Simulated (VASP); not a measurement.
# CrTe: input slips in a relaxation and what they do, part 2 of 2

Aim: see how common mistakes in a VASP relaxation show up, on CrTe. The starting structure is a measured crystal structure from the Crystallography Open Database. The first relaxation on each setting starts from this cell expanded by 3 % in volume.

VASP 6.6.1.

Results so far: reference 20.80 Å³ an atom; the cell held fixed (ISIF = 2) 21.95 Å³ an atom.

## 4. Relaxation with a leftover external pressure of 100 kbar

Level of this step: PBEsol, spin-polarised from a ferromagnetic start; plane waves and PAW (Te, Cr_pv) (VASP).

A slip made on purpose: a leftover external pressure of 100 kbar. Against step 2 the input has PSTRESS = 100 (also changed: NELM).

The input, INCAR:

```
SYSTEM = CrTe
PREC = Accurate
ENCUT = 450
EDIFF = 1E-06
NELM = 60
ISMEAR = 0
SIGMA = 0.05
LREAL = .FALSE.
ALGO = Normal
GGA = PS
NBANDS = 30
ISPIN = 2
MAGMOM = 0 0 3 3
LASPH = .TRUE.
LMAXMIX = 4
LORBIT = 11
LWAVE = .FALSE.
LCHARG = .FALSE.
KPAR = 8
IBRION = 2
NSW = 50
ISIF = 3
EDIFFG = -0.006
PSTRESS = 100
```

The input, POSCAR:

```
CrTe
1.0
    4.0204184052      0.0000000000      0.0000000000
   -2.0102092026      3.4817844727      0.0000000000
    0.0000000000      0.0000000000      6.2724990491
Te Cr
2 2
Direct
    0.6666666667      0.3333333333      0.7500000000
    0.3333333333      0.6666666667      0.2500000000
    0.0000000000      0.0000000000      0.5000000000
    0.0000000000      0.0000000000      0.0000000000
```

The input, KPOINTS:

```
Automatic mesh
0
Gamma
10 10 6
0 0 0
```

PAW data sets: Te and Cr_pv (PBE family, release 64).

Started as:

```bash
$ mpirun -np 8 vasp_std
```

Log:

```text
[... set-up lines as in an earlier step ...]
 entering main loop
       N       E                     dE             d eps       ncg     rms          rms(c)
[... 15 cycles as in an earlier step ...]
   1 F= -.21796817E+02 E0= -.21794969E+02  d E =-.217968E+02  mag=     7.3678
[... from here on, the cycles between the ionic steps are left out ...]
   2 F= -.22396989E+02 E0= -.22395131E+02  d E =-.600172E+00  mag=     5.1521
   3 F= -.22452118E+02 E0= -.22450046E+02  d E =-.655301E+00  mag=     5.5350
   4 F= -.22452663E+02 E0= -.22450778E+02  d E =-.655846E+00  mag=     5.4865
   5 F= -.22452545E+02 E0= -.22450865E+02  d E =-.655728E+00  mag=     5.4466
   6 F= -.22483253E+02 E0= -.22481976E+02  d E =-.307086E-01  mag=     5.4318
   7 F= -.22491888E+02 E0= -.22490574E+02  d E =-.393432E-01  mag=     5.4171
   8 F= -.22492064E+02 E0= -.22490727E+02  d E =-.395194E-01  mag=     5.4152
   9 F= -.22493399E+02 E0= -.22491865E+02  d E =-.133481E-02  mag=     5.6819
  10 F= -.22496530E+02 E0= -.22494507E+02  d E =-.446568E-02  mag=     5.5464
[...]
reached required accuracy - stopping structural energy minimisation
```

It took 2.1 min on 8 MPI ranks of Intel Xeon 6975P-C (Granite Rapids), shared host; peak memory 3.1 GiB; 17 min of CPU time.

From OUTCAR (step 4):

```text
  Total        4.5361876      4.5361876      4.5489477      0.0000000     -0.0000000      0.0000000
  in kB       99.9033307     99.9033307    100.1843554      0.0000000     -0.0000000      0.0000000
  external PRESSURE =      -0.0029944 kB  Pullay stress =     100.0000000 kB

 POSITION                                       TOTAL-FORCE (eV/Angst)
 -----------------------------------------------------------------------------------
      1.93098      1.11485      4.22413        -0.000000      0.000000      0.000000
     -0.00000      2.22970      1.40804         0.000000     -0.000000      0.000000
      3.86196     -0.00000      2.81608        -0.000000     -0.000000      0.000000
      3.86196      0.00000      0.00000        -0.000000     -0.000000      0.000000
 -----------------------------------------------------------------------------------
    total drift:                                0.000000     -0.000000      0.000000

  FREE ENERGIE OF THE ION-ELECTRON SYSTEM (eV)
  ---------------------------------------------------
  free  energy   TOTEN  =       -27.0371067974 eV

  energy  without entropy=      -27.0330610123  energy(sigma->0) =      -27.03508390

 magnetization (x)
# of ion       s       p       d       tot
------------------------------------------
    1       -0.006  -0.084   0.023  -0.067
    2       -0.006  -0.084   0.023  -0.067
    3        0.032   0.035   2.576   2.643
    4        0.032   0.035   2.576   2.643
--------------------------------------------------
tot          0.051  -0.098   5.199   5.153

[... 2 parts as in an earlier step ...]

[... 2 further parts left out ...]
[key lines of the parts left out:]
E-fermi :  10.7780
```

With a leftover external pressure of 100 kbar the cell ends at 18.187 Å³ an atom, -12.57 % from the reference.

## 5. Relaxation with an ionic step far too long

A slip made on purpose: an ionic step far too long. Against step 2 the input has IBRION = 1 and POTIM = 2 (also changed: NELM and NSW).

INCAR, as its differences from that of step 4:

```diff
@@ -19,6 +19,6 @@
 KPAR = 8
-IBRION = 2
-NSW = 50
+IBRION = 1
+NSW = 30
 ISIF = 3
 EDIFFG = -0.006
-PSTRESS = 100
+POTIM = 2
```

POSCAR is that of step 4.

KPOINTS is that of step 4.

Started as:

```bash
$ mpirun -np 8 vasp_std
```

Log:

```text
[... set-up lines as in an earlier step ...]
 entering main loop
       N       E                     dE             d eps       ncg     rms          rms(c)
[... 15 cycles as in an earlier step ...]
   1 F= -.27277102E+02 E0= -.27275255E+02  d E =-.272771E+02  mag=     7.3678
[...]
2 F= -.27244978E+02 E0= -.27243714E+02  d E =0.321240E-01  mag=     6.0974
[...]
3 F= -.27299351E+02 E0= -.27297396E+02  d E =-.543727E-01  mag=     7.1396
[...]
4 F= -.27318760E+02 E0= -.27316237E+02  d E =-.194096E-01  mag=     6.8112
[...]
5 F= -.27319944E+02 E0= -.27317452E+02  d E =-.118373E-02  mag=     6.7991
[...]
6 F= -.27320202E+02 E0= -.27317709E+02  d E =-.258210E-03  mag=     6.7255
[...]
7 F= -.27320356E+02 E0= -.27317885E+02  d E =-.153684E-03  mag=     6.7507
 BRION: g(F)=  0.475E-46 g(S)=  0.111E-04 retain N=  1 mean eig= 0.33
 eig:   0.331
 reached required accuracy - stopping structural energy minimisation
```

Wall time 1.8 min (8 MPI ranks); peak memory 3 GiB; 14 min of CPU time.

Parts of OUTCAR (step 5):

```text
  Total       -0.0006055     -0.0006055     -0.0151585      0.0000000     -0.0000000      0.0000000
  in kB       -0.0116368     -0.0116368     -0.2913393      0.0000000     -0.0000000      0.0000000
  external PRESSURE =      -0.1048710 kB  Pullay stress =       0.0000000 kB

 POSITION                                       TOTAL-FORCE (eV/Angst)
 -----------------------------------------------------------------------------------
      2.01483      1.16326      4.44592         0.000000      0.000000      0.000000
     -0.00000      2.32652      1.48197        -0.000000     -0.000000      0.000000
     -0.00000     -0.00000      2.96394         0.000000     -0.000000      0.000000
     -0.00000     -0.00000     -0.00000         0.000000     -0.000000      0.000000
 -----------------------------------------------------------------------------------
    total drift:                                0.000000     -0.000000      0.000000

  FREE ENERGIE OF THE ION-ELECTRON SYSTEM (eV)
  ---------------------------------------------------
  free  energy   TOTEN  =       -27.3203558473 eV

  energy  without entropy=      -27.3154137883  energy(sigma->0) =      -27.31788482

 magnetization (x)
# of ion       s       p       d       tot
------------------------------------------
    1        0.003  -0.127   0.023  -0.100
    2        0.003  -0.127   0.023  -0.100
    3        0.038   0.035   3.126   3.198
    4        0.038   0.035   3.126   3.198
--------------------------------------------------
tot          0.082  -0.184   6.298   6.196

[... 2 parts as in an earlier step ...]

[... 2 further parts left out ...]
[key lines of the parts left out:]
E-fermi :   8.9445
```

With an ionic step far too long the cell ends at 20.840 Å³ an atom, +0.19 % from the reference.

## 6. Relaxation with a smearing far too wide

A slip made on purpose: a smearing far too wide. Against step 2 the input has SIGMA = 2 (also changed: NELM).

INCAR, as its differences from that of step 5:

```diff
@@ -6,3 +6,3 @@
 ISMEAR = 0
-SIGMA = 0.05
+SIGMA = 2
 LREAL = .FALSE.
@@ -19,6 +19,5 @@
 KPAR = 8
-IBRION = 1
-NSW = 30
+IBRION = 2
+NSW = 50
 ISIF = 3
 EDIFFG = -0.006
-POTIM = 2
```

POSCAR is that of step 5.

KPOINTS is that of step 5.

Started as:

```bash
$ mpirun -np 8 vasp_std
```

Log:

```text
[... set-up lines as in an earlier step ...]
 entering main loop
       N       E                     dE             d eps       ncg     rms          rms(c)
DAV:   1     0.287608438026E+03    0.28761E+03   -0.17004E+04  7408   0.103E+03
DAV:   2    -0.164173038857E+02   -0.30403E+03   -0.29053E+03  7014   0.310E+02
DAV:   3    -0.321929515594E+02   -0.15776E+02   -0.15371E+02  7984   0.763E+01
DAV:   4    -0.325573167072E+02   -0.36437E+00   -0.36347E+00  8012   0.107E+01
[...]
DAV:  16    -0.315577322962E+02   -0.31615E-04   -0.80922E-05  7914   0.406E-02    0.474E-02
DAV:  17    -0.315577369593E+02   -0.46631E-05   -0.10552E-05  7936   0.171E-02    0.140E-02
DAV:  18    -0.315577373057E+02   -0.34639E-06   -0.96654E-07  5692   0.608E-03
   1 F= -.31557737E+02 E0= -.26640606E+02  d E =-.315577E+02  mag=     0.0006
[... from here on, the cycles between the ionic steps are left out ...]
   2 F= -.31680065E+02 E0= -.27109324E+02  d E =-.122328E+00  mag=     0.0000
   3 F= -.31684389E+02 E0= -.27061200E+02  d E =-.126652E+00  mag=     0.0000
   4 F= -.31707026E+02 E0= -.27090521E+02  d E =-.226371E-01  mag=    -0.0000
   5 F= -.31740013E+02 E0= -.27145020E+02  d E =-.556241E-01  mag=    -0.0000
   6 F= -.31740915E+02 E0= -.27152370E+02  d E =-.565262E-01  mag=    -0.0000
   7 F= -.31740977E+02 E0= -.27151365E+02  d E =-.565873E-01  mag=     0.0000
   8 F= -.31740724E+02 E0= -.27112634E+02  d E =0.252788E-03  mag=    -0.0000
   9 F= -.31741428E+02 E0= -.27135099E+02  d E =-.451731E-03  mag=     0.0000
[...]
reached required accuracy - stopping structural energy minimisation
```

Wall time 2.1 min (8 MPI ranks); peak memory 3.1 GiB.

Parts of OUTCAR (step 6):

```text
  Total        0.0017419      0.0017419      0.0031495      0.0000000      0.0000000      0.0000000
  in kB        0.0343969      0.0343969      0.0621947      0.0000000      0.0000000      0.0000000
  external PRESSURE =       0.0436628 kB  Pullay stress =       0.0000000 kB

 POSITION                                       TOTAL-FORCE (eV/Angst)
 -----------------------------------------------------------------------------------
      2.03318      1.17386      4.24938        -0.000000      0.000000      0.000000
     -0.00000      2.34771      1.41646        -0.000000      0.000000      0.000000
      0.00000      0.00000      2.83292         0.000000     -0.000000      0.000000
      0.00000      0.00000      0.00000         0.000000     -0.000000      0.000000
 -----------------------------------------------------------------------------------
    total drift:                                0.000000     -0.000000      0.000000

  FREE ENERGIE OF THE ION-ELECTRON SYSTEM (eV)
  ---------------------------------------------------
  free  energy   TOTEN  =       -31.7414282357 eV

  energy  without entropy=      -22.5287691562  energy(sigma->0) =      -27.13509870

 magnetization (x)
# of ion       s       p       d       tot
------------------------------------------
    1       -0.000  -0.000  -0.000  -0.000
    2       -0.000  -0.000  -0.000  -0.000
    3       -0.000   0.000   0.000   0.000
    4       -0.000   0.000   0.000   0.000
--------------------------------------------------
tot         -0.000  -0.000   0.000   0.000

[... 2 parts as in an earlier step ...]

[... 2 further parts left out ...]
[key lines of the parts left out:]
E-fermi :   8.9772
```

With a smearing far too wide the cell ends at 20.284 Å³ an atom, -2.49 % from the reference, with the moments of the reference lost, a by +0.9 % and c by -4.3 %.

## 7. Relaxation with spin polarisation switched off

A slip made on purpose: spin polarisation switched off. Against step 2 the input has no ISPIN and no MAGMOM (also changed: NBANDS and LMAXMIX). This run starts from the cell of an earlier relaxation, which isn't shown; the restart sets up the plane waves anew.

The input, INCAR:

```
SYSTEM = CrTe
PREC = Accurate
ENCUT = 450
EDIFF = 1E-06
NELM = 100
ISMEAR = 0
SIGMA = 0.05
LREAL = .FALSE.
ALGO = Normal
GGA = PS
NBANDS = 24
LASPH = .TRUE.
LORBIT = 11
LWAVE = .FALSE.
LCHARG = .FALSE.
KPAR = 8
IBRION = 2
NSW = 50
ISIF = 3
EDIFFG = -0.006
```

The input, POSCAR:

```
CrTe
1.0
    4.1510777627      0.0000000000      0.0000000000
   -2.0755388814      3.5949387956      0.0000000000
    0.0000000000      0.0000000000      4.7880189893
Te Cr
2 2
Direct
    0.6666666667      0.3333333333      0.7500000000
    0.3333333333      0.6666666667      0.2500000000
    0.0000000000      0.0000000000      0.5000000000
    0.0000000000      0.0000000000      0.0000000000
```

KPOINTS is that of step 6.

Started as:

```bash
$ mpirun -np 8 vasp_std
```

Log:

```text
[... set-up lines as in an earlier step ...]
 entering main loop
       N       E                     dE             d eps       ncg     rms          rms(c)
DAV:   1     0.309836897437E+03    0.30984E+03   -0.17542E+04  2896   0.134E+03
DAV:   2    -0.988622359005E+01   -0.31972E+03   -0.31131E+03  2760   0.392E+02
DAV:   3    -0.283136419755E+02   -0.18427E+02   -0.17973E+02  3656   0.955E+01
DAV:   4    -0.287315504098E+02   -0.41791E+00   -0.41738E+00  3072   0.132E+01
[...]
DAV:  12    -0.268692545145E+02   -0.10913E-05   -0.45168E-05  3496   0.429E-02    0.435E-02
DAV:  13    -0.268692522037E+02    0.23108E-05   -0.39872E-06  3064   0.103E-02    0.199E-02
DAV:  14    -0.268692516904E+02    0.51328E-06   -0.51856E-06  2944   0.112E-02
   1 F= -.26869252E+02 E0= -.26865557E+02  d E =-.268693E+02
[...]
2 F= -.26869309E+02 E0= -.26865622E+02  d E =-.572321E-04
[...]
3 F= -.26869308E+02 E0= -.26865622E+02  d E =-.562887E-04
[...]
4 F= -.26869324E+02 E0= -.26865618E+02  d E =-.157898E-04
 trial-energy change:   -0.000016  1 .order   -0.000026   -0.000065    0.000012
 step:   0.6739(harm=  0.8637)  dis= 0.00000  next Energy=   -26.869326 (dE=-0.183E-04)
 reached required accuracy - stopping structural energy minimisation
```

Elapsed: 18 s, on 8 MPI ranks; peak memory 1.9 GiB; 2.3 min of CPU time.

OUTCAR, selected parts (step 7):

```text
  Total       -0.0018675     -0.0018675      0.0179827      0.0000000      0.0000000     -0.0000000
  in kB       -0.0418798     -0.0418798      0.4032801      0.0000000      0.0000000     -0.0000000
  external PRESSURE =       0.1065068 kB  Pullay stress =       0.0000000 kB

 POSITION                                       TOTAL-FORCE (eV/Angst)
 -----------------------------------------------------------------------------------
      2.07735      1.19936      3.58435         0.000000      0.000000      0.000000
     -0.00000      2.39872      1.19478        -0.000000     -0.000000      0.000000
      2.07735      3.59807      2.38957        -0.000000     -0.000000      0.000000
      2.07735      3.59807      0.00000        -0.000000     -0.000000      0.000000
 -----------------------------------------------------------------------------------
    total drift:                                0.000000     -0.000000      0.000000

  FREE ENERGIE OF THE ION-ELECTRON SYSTEM (eV)
  ---------------------------------------------------
  free  energy   TOTEN  =       -26.8693237688 eV

  energy  without entropy=      -26.8619119990  energy(sigma->0) =      -26.86561788

[... 1 part as in an earlier step ...]

[... 3 further parts left out ...]
[key lines of the parts left out:]
E-fermi :  10.6173
```

With spin polarisation switched off the cell ends at 17.861 Å³ an atom, -14.14 % from the reference, with the moments of the reference lost, a by +3.1 % and c by -19.2 %.

## 8. Comparison

| run | volume (Å³/atom) | change (%) | pressure left (GPa) | core minutes |
| --- | --- | --- | --- | --- |
| reference | 20.802 | - | 0.02 | 24.1 |
| the cell held fixed (ISIF = 2) | 21.951 | 5.52 | -1.53 | 2.56 |
| a leftover external pressure of 100 kbar | 18.187 | -12.57 | 10.0 | 17.2 |
| an ionic step far too long | 20.84 | 0.19 | -0.01 | 14.0 |
| a smearing far too wide | 20.284 | -2.49 | 0.0 | 17.2 |
| spin polarisation switched off | 17.861 | -14.14 | 0.01 | 12.9 |

Core minutes are wall time times ranks, summed over the relaxations behind a row (those for a bulk modulus apart), on shared hosts.

## 9. Summary of results

- volume of the reference: 20.80 Å³/atom
- volume against the reference, the cell held fixed (ISIF = 2): +5.52 %
- volume against the reference, a leftover external pressure of 100 kbar: -12.57 %
- volume against the reference, an ionic step far too long: +0.19 %
- volume against the reference, a smearing far too wide: -2.49 %
- volume against the reference, spin polarisation switched off: -14.14 %

**Reading.** Finished, but with signs in the output that stand out against the reference: the cell held fixed (ISIF = 2), with the volume kept at the input's, +5.5 % from the reference, a by -0.2 % and c by +6.0 % (signs: a stress of up to 2.9 GPa); a leftover external pressure of 100 kbar, with the volume changed by -12.6 % (signs: the Pulay stress that OUTCAR prints, which here is the typed pressure and a total moment of 5.5 μB a cell against 6.7 μB); a smearing far too wide, with the volume changed by -2.5 %, with the moments of the reference lost, a by +0.9 % and c by -4.3 % (signs: a largest site moment of 0.00 μB against 3.19 μB, -4.8 GPa at the first ionic step (of the first relaxations, not shown; reference: -1.5 GPa) and a large entropy term in the energy); spin polarisation switched off, with the volume changed by -14.1 %, with the moments of the reference lost, a by +3.1 % and c by -19.2 % (signs: no moments, where the reference has up to 3.19 μB and -15.7 GPa at the first ionic step (of the first relaxations, not shown; reference: -1.5 GPa)). Little came of an ionic step far too long in this material. The reference was restarted once and some of the runs with a slip weren't, so their cells may not have settled fully. Further runs on this material are not shown.

[Lines on the potential files, build, host, timing and source positions are cut from VASP's logs without a mark.]

[Logs are printed without paths, hosts, clocks, repeated set-up lines and the standing remarks that a program may print on its own settings, such as how far it seeks lower states.]

[Hosts, paths, dates, database ids (printed as entryN), source tags and the programs' standing remarks are cut or masked in the printed files.]
